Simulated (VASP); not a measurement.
# ZrSc (P-6m2) in VASP: single point with PBEsol

Aim: the single point of ZrSc with PBEsol.

Program: VASP 6.6.1. These are calculated values, not measurements. Logs are shortened: lines on timing, memory, paths and dates and some standing lists are left out, and cuts for length are marked.

## 1. The cell of the first run

It takes space group P-6m2 (No. 187, hexagonal). The conventional cell has a = 3.393 Å, b = 3.393 Å, c = 5.251 Å, α = 90.00°, β = 90.00°, γ = 120.00°. Within 4.3 Å of Zr (site symmetry -6m2) lie 6 Sc at 3.28 Å and 6 Zr at 3.39 Å. Sc (site symmetry -6m2) has 6 Zr at 3.28 Å and 6 Sc at 3.39 Å within 4.3 Å.

## 2. Single point, PBEsol (strained)

Input file INCAR:

```
PREC = Accurate ; ENCUT = 520
EDIFF = 1E-7 ; ISMEAR = 0
SIGMA = 0.1 ; LREAL = False
LASPH = True ; NELM = 60
ALGO = Fast ; ISIF = 2
LWAVE = False ; LCHARG = True
GGA = PS ; LELF = True
LVHAR = True ; NBANDS = 18
```

Input file KPOINTS:

```
Automatic mesh
0
Gamma
  15 15 8
```

Input file POSCAR:

```
ZrSc
1.0
    3.3934119151      0.0000000000      0.0000000000
   -1.6967059575      2.9387809239      0.0000000000
    0.0000000000      0.0000000000      5.2513008601
Zr Sc
1 1
Direct
    0.6666666700      0.3333333300      0.0000000000
    0.0000000000      0.0000000000      0.5000000000
```

Potentials or basis: VASP PAW PBE potentials, release 64 (Zr_sv, Sc_sv).

Command:

```
$ cat potpaw_PBE.64/Zr_sv/POTCAR potpaw_PBE.64/Sc_sv/POTCAR > POTCAR
$ mpirun -np 1 vasp_std > vasp.out
```

OUTCAR:

```text
PREC = Accurate
   ENCUT = 520
   EDIFF = 1E-7
   ISMEAR = 0
   LREAL = False
   LASPH = True
   NELM = 60
   ISIF = 2
   GGA = PS

 ion  position               nearest neighbor table
   1  0.667  0.333  0.000-   2 3.28   2 3.28   2 3.28   2 3.28   2 3.28   2 3.28
   2  0.000  0.000  0.500-   1 3.28   1 3.28   1 3.28   1 3.28   1 3.28   1 3.28

  LATTYP: Found a hexagonal cell.
 ALAT       =     3.3934119151
 C/A-ratio  =     1.5474987981

  Lattice vectors:

 A1 = (   3.3934119151,   0.0000000000,   0.0000000000)
 A2 = (  -1.6967059575,   2.9387809239,   0.0000000000)
 A3 = (   0.0000000000,   0.0000000000,   5.2513008601)

Analysis of symmetry for initial positions (statically):
=====================================================================
 Subroutine PRICEL returns:
 Original cell was already a primitive cell.

 Routine SETGRP: Setting up the symmetry group for a
 hexagonal supercell.

 Subroutine GETGRP returns: Found 12 space group operations
 (whereof 12 operations were pure point group operations)
 out of a pool of 24 trial point group operations.

The static configuration has the point symmetry D_3h.

Analysis of symmetry for dynamics (positions and initial velocities):
=====================================================================
 Subroutine PRICEL returns:
 Original cell was already a primitive cell.

 Routine SETGRP: Setting up the symmetry group for a
 hexagonal supercell.

 Subroutine GETGRP returns: Found 12 space group operations
 (whereof 12 operations were pure point group operations)
 out of a pool of 24 trial point group operations.

The dynamic configuration has the point symmetry D_3h.

 Subroutine INISYM returns: Found 12 space group operations
 (whereof 12 operations are pure point group operations),
 and found     1 'primitive' translations

----------------------------------------------------------------------------------------

                                     Primitive cell

  volume of cell :      52.3686

  direct lattice vectors                    reciprocal lattice vectors
     3.393411915  0.000000000  0.000000000     0.294688657  0.170138575  0.000000000
    -1.696705958  2.938780924  0.000000000     0.000000000  0.340277151  0.000000000
     0.000000000  0.000000000  5.251300860     0.000000000  0.000000000  0.190429005

  length of vectors
     3.393411915  3.393411915  5.251300860     0.340277151  0.340277151  0.190429005

  position of ions in fractional coordinates (direct lattice)
     0.666666670  0.333333330  0.000000000
     0.000000000  0.000000000  0.500000000

  ion indices of the primitive-cell ions
   primitive index   ion index
                 1           1
                 2           2

----------------------------------------------------------------------------------------

 KPOINTS: Automatic mesh

Automatic generation of k-mesh.
 Grid dimensions read from file:
 generate k-points for:   15   15    8

 Generating k-lattice:

  Cartesian coordinates                     Fractional coordinates (reciprocal lattice)
     0.019645910  0.011342572  0.000000000     0.066666667  0.000000000  0.000000000
     0.000000000  0.022685143  0.000000000     0.000000000  0.066666667  0.000000000
     0.000000000  0.000000000  0.023803626     0.000000000  0.000000000  0.125000000

  Length of vectors
     0.022685143  0.022685143  0.023803626

  Shift w.r.t. Gamma in fractional coordinates (k-lattice)
     0.000000000  0.000000000  0.000000000

 Subroutine IBZKPT returns following result:
 ===========================================

 Found    135 irreducible k-points:

 Following reciprocal coordinates:
            Coordinates               Weight
  0.000000  0.000000  0.000000      1.000000
  0.066667  0.000000  0.000000      6.000000
  0.133333 -0.000000  0.000000      6.000000
  0.200000  0.000000  0.000000      6.000000
  0.266667 -0.000000  0.000000      6.000000
  0.333333 -0.000000  0.000000      6.000000
[... 16 lines left out ...]
  0.333333  0.200000  0.000000     12.000000
  0.400000  0.200000  0.000000      6.000000
 [... further k-points ...]
   k-points           NKPTS =    135   k-points in BZ     NKDIM =    135   number of bands    NBANDS=     18
   number of dos      NEDOS =    301   number of ions     NIONS =      2
   total plane-waves  NPLWV =  31360
   dimension x,y,z NGX =    28 NGY =   28 NGZ =   40
   dimension x,y,z NGXF=    56 NGYF=   56 NGZF=   80
   ions per type =               1   1
   NGX,Y,Z   is equivalent  to a cutoff of  13.72, 13.72, 12.66 a.u.
   NGXF,Y,Z  is equivalent  to a cutoff of  27.43, 27.43, 25.33 a.u.
 SYSTEM =  unknown system
   PREC   = accura    normal or accurate (medium, high low for compatibility)
   ISTART =      0    job   : 0-new  1-cont  2-samecut
   ICHARG =      2    charge: 1-file 2-atom 10-const
   ISPIN  =      1    spin polarized calculation?
   LNONCOLLINEAR =      F non collinear calculations
   LSORBIT =      F    spin-orbit coupling
   LASPH  =      T    aspherical Exc in radial PAW
   ENCUT  =  520.0 eV  38.22 Ry    6.18 a.u.   6.31  6.31  9.76*2*pi/ulx,y,z
   NELM   =     60;   NELMIN=  2; NELMDL= -5     # of ELM steps
   EDIFF  = 0.1E-06   stopping-criterion for ELM
   LREAL  =      F    real-space projection
   EDIFFG = 0.1E-05   stopping-criterion for IOM
   NSW    =      0    number of steps for IOM
   IBRION =     -1    ionic relax: 0-MD 1-quasi-New 2-CG
   NFREE  =      0    steps in history (QN), initial steepest desc. (CG)
   ISIF   =      2    stress and relaxation
   ISYM   =      2    0-nonsym 1-usesym 2-fastsym
   POTIM  = 0.5000    time-step for ionic-motion
   TEBEG  =    0.0;   TEEND  =   0.0 temperature during run
   PSTRESS=    0.0 pullay stress
   NELECT =      23.0000    total number of electrons
   NUPDOWN=      -1.0000    fix difference up-down
   EMIN   =  10.00;   EMAX   =-10.00  energy-range for DOS
   EFERMI =   0.00;   METHOD = LEGACY
   ISMEAR =     0;   SIGMA  =   0.10  broadening in eV -4-tet -1-fermi 0-gaus
   EFERMI_NEDOS =   21; number of points for ismear=-14 and -15
   IALGO  =     68    algorithm
   IMIX   =      4    mixing-type and parameters
     AMIX     =   0.40;   BMIX     =  1.00
     AMIX_MAG =   1.60;   BMIX_MAG =  1.00
  volume/ion in A,a.u.               =      26.18       176.70
  Fermi-wavevector in a.u.,A,eV,Ry     =   1.244402  2.351578 21.069101  1.548535
  Thomas-Fermi vector in A             =   2.378670
   LORBIT       =      0    0 simple, 1 ext, 2 COOP (PROOUT), +10 PAW based schemes
   GGA     = PS    functional components
   LHFCALC =     F    Hartree Fock is set to
   AEXX    =    0.0000 exact exchange contribution
   IVDW    =     0    specifies the selected vdW correction
   LEPSILON=     F    determine dielectric tensor
   LRPA    =     F    only Hartree local field effects (RPA)
 non-spin polarized calculation
 RMM-DIIS sequential band-by-band and
 Gauss-broadening in eV      SIGMA  =   0.10
  energy-cutoff  :      520.00
  volume of cell :       52.37
 maximum number of plane-waves:      1429
 NGX is ok and might be reduce to    28
   NGX = 13   NGY = 13   NGZ = 19

 number of electron      22.9999998 magnetization

 Free energy of the ion-electron system (eV)
  ---------------------------------------------------
  ext. energy  EPLUGINS =         0.00000000
  ---------------------------------------------------
  free energy    TOTEN  =       -15.48922698 eV

  energy without entropy =      -15.47004925  energy(sigma->0) =      -15.47963811

 E-fermi :   5.3194     XC(G=0): -10.2172

 val. band max:        5.3190038286   @ k =   0.3333  -0.0000   0.2500
 cond. band min:       5.3213726092   @ k =   0.1333   0.1333   0.0000
 fundamental gap:      0.0023687806
 Fermi energy:         5.3193855921

 k-point     1 :       0.0000    0.0000    0.0000
  band No.  band energies     occupation
      1     -43.9739      2.00000
      2     -43.4921      2.00000
      3     -22.7382      2.00000
      4     -22.5724      2.00000
      5     -22.5724      2.00000
      6     -21.5180      2.00000
[... 10 lines left out ...]
     17       7.3826      0.00000
     18       7.3826      0.00000

 k-point     2 :       0.0667    0.0000    0.0000
  band No.  band energies     occupation
      1     -43.9728      2.00000
      2     -43.4903      2.00000
      3     -22.7349      2.00000
      4     -22.5815      2.00000
      5     -22.5746      2.00000
      6     -21.5177      2.00000
[... 10 lines left out ...]
     17       7.2978      0.00000
     18       7.3116      0.00000

 k-point     3 :       0.1333   -0.0000    0.0000
  band No.  band energies     occupation
      1     -43.9694      2.00000
      2     -43.4852      2.00000
      3     -22.7255      2.00000
      4     -22.6072      2.00000
      5     -22.5809      2.00000
      6     -21.5169      2.00000
[... 10 lines left out ...]
     17       7.3497      0.00000
     18       7.4260      0.00000

 k-point     4 :       0.2000    0.0000    0.0000
  band No.  band energies     occupation
      1     -43.9645      2.00000
      2     -43.4777      2.00000
      3     -22.7116      2.00000
      4     -22.6449      2.00000
      5     -22.5902      2.00000
      6     -21.5158      2.00000
[... 375 lines left out ...]
      4     -22.6651      2.00000
      5     -22.6510      2.00000
      6     -21.6005      2.00000
[... 10 lines left out ...]
     17       8.8629      0.00000
     18       9.3610      0.00000

 k-point    23 :       0.3333    0.2000    0.0000
  band No.  band energies     occupation
      1     -43.9455      2.00000
      2     -43.4483      2.00000
      3     -22.7519      2.00000
      4     -22.6642      2.00000
      5     -22.6574      2.00000
      6     -21.6243      2.00000
[... 10 lines left out ...]
     17       9.0881      0.00000
     18       9.3485      0.00000

 k-point    24 :       0.4000    0.2000    0.0000
  band No.  band energies     occupation
      1     -43.9446      2.00000
      2     -43.4469      2.00000
      3     -22.7561      2.00000
      4     -22.6690      2.00000
      5     -22.6546      2.00000
      6     -21.6324      2.00000
[... 10 lines left out ...]
     17       9.2678      0.00000
     18       9.9232      0.00000

 [... further k-points ...]

------------------------ aborting loop because EDIFF is reached ----------------------------------------

  FORCE on cell =-STRESS in cart. coord.  units (eV):
  Direction    XX          YY          ZZ          XY          YZ          ZX
  --------------------------------------------------------------------------------------
  -------------------------------------------------------------------------------------
  Total       -2.9171945     -2.9171945     -2.4649135     -0.0000000      0.0000000      0.0000000
  in kB      -89.2493933    -89.2493933    -75.4121920     -0.0000000      0.0000000      0.0000000
  external PRESSURE =     -84.6369929 kB  Pullay stress =       0.0000000 kB

 VOLUME and BASIS-vectors are now :
 -----------------------------------------------------------------------------
  energy-cutoff  :      520.00
  volume of cell :       52.37
      direct lattice vectors                 reciprocal lattice vectors
     3.393411915  0.000000000  0.000000000     0.294688657  0.170138575  0.000000000
    -1.696705958  2.938780924  0.000000000     0.000000000  0.340277151  0.000000000
     0.000000000  0.000000000  5.251300860     0.000000000  0.000000000  0.190429005

 POSITION                                       TOTAL-FORCE (eV/Angst)
 -----------------------------------------------------------------------------------
      1.69671      0.97959      0.00000         0.000000     -0.000000      0.000000
      0.00000      0.00000      2.62565        -0.000000      0.000000      0.000000
 -----------------------------------------------------------------------------------
    total drift:                               -0.000031      0.000018     -0.000000

  FREE ENERGIE OF THE ION-ELECTRON SYSTEM (eV)
  ---------------------------------------------------
  free  energy   TOTEN  =       -15.4892269753 eV

  energy  without entropy=      -15.4700492490  energy(sigma->0) =      -15.47963811
```

It took 7.5 min on 1 thread of AMD EPYC 7R13 (Zen 3), shared host; peak memory 0.25 GiB.

Results:

```
Free energy            : -15.4892 eV
Pressure               : -8.5 GPa
Band gap on the k mesh : zero (an odd number of electrons rules out a gap without spin polarisation)
```

Stress tensor (GPa, compression positive):
```
-8.92  0.00  0.00
 0.00 -8.92  0.00
 0.00  0.00 -7.54
```

Caveat: the cell differs from its parent crystal (strained); the cell stands under tension; the PAW data sets were made with another functional, which shifts forces and pressure a little.
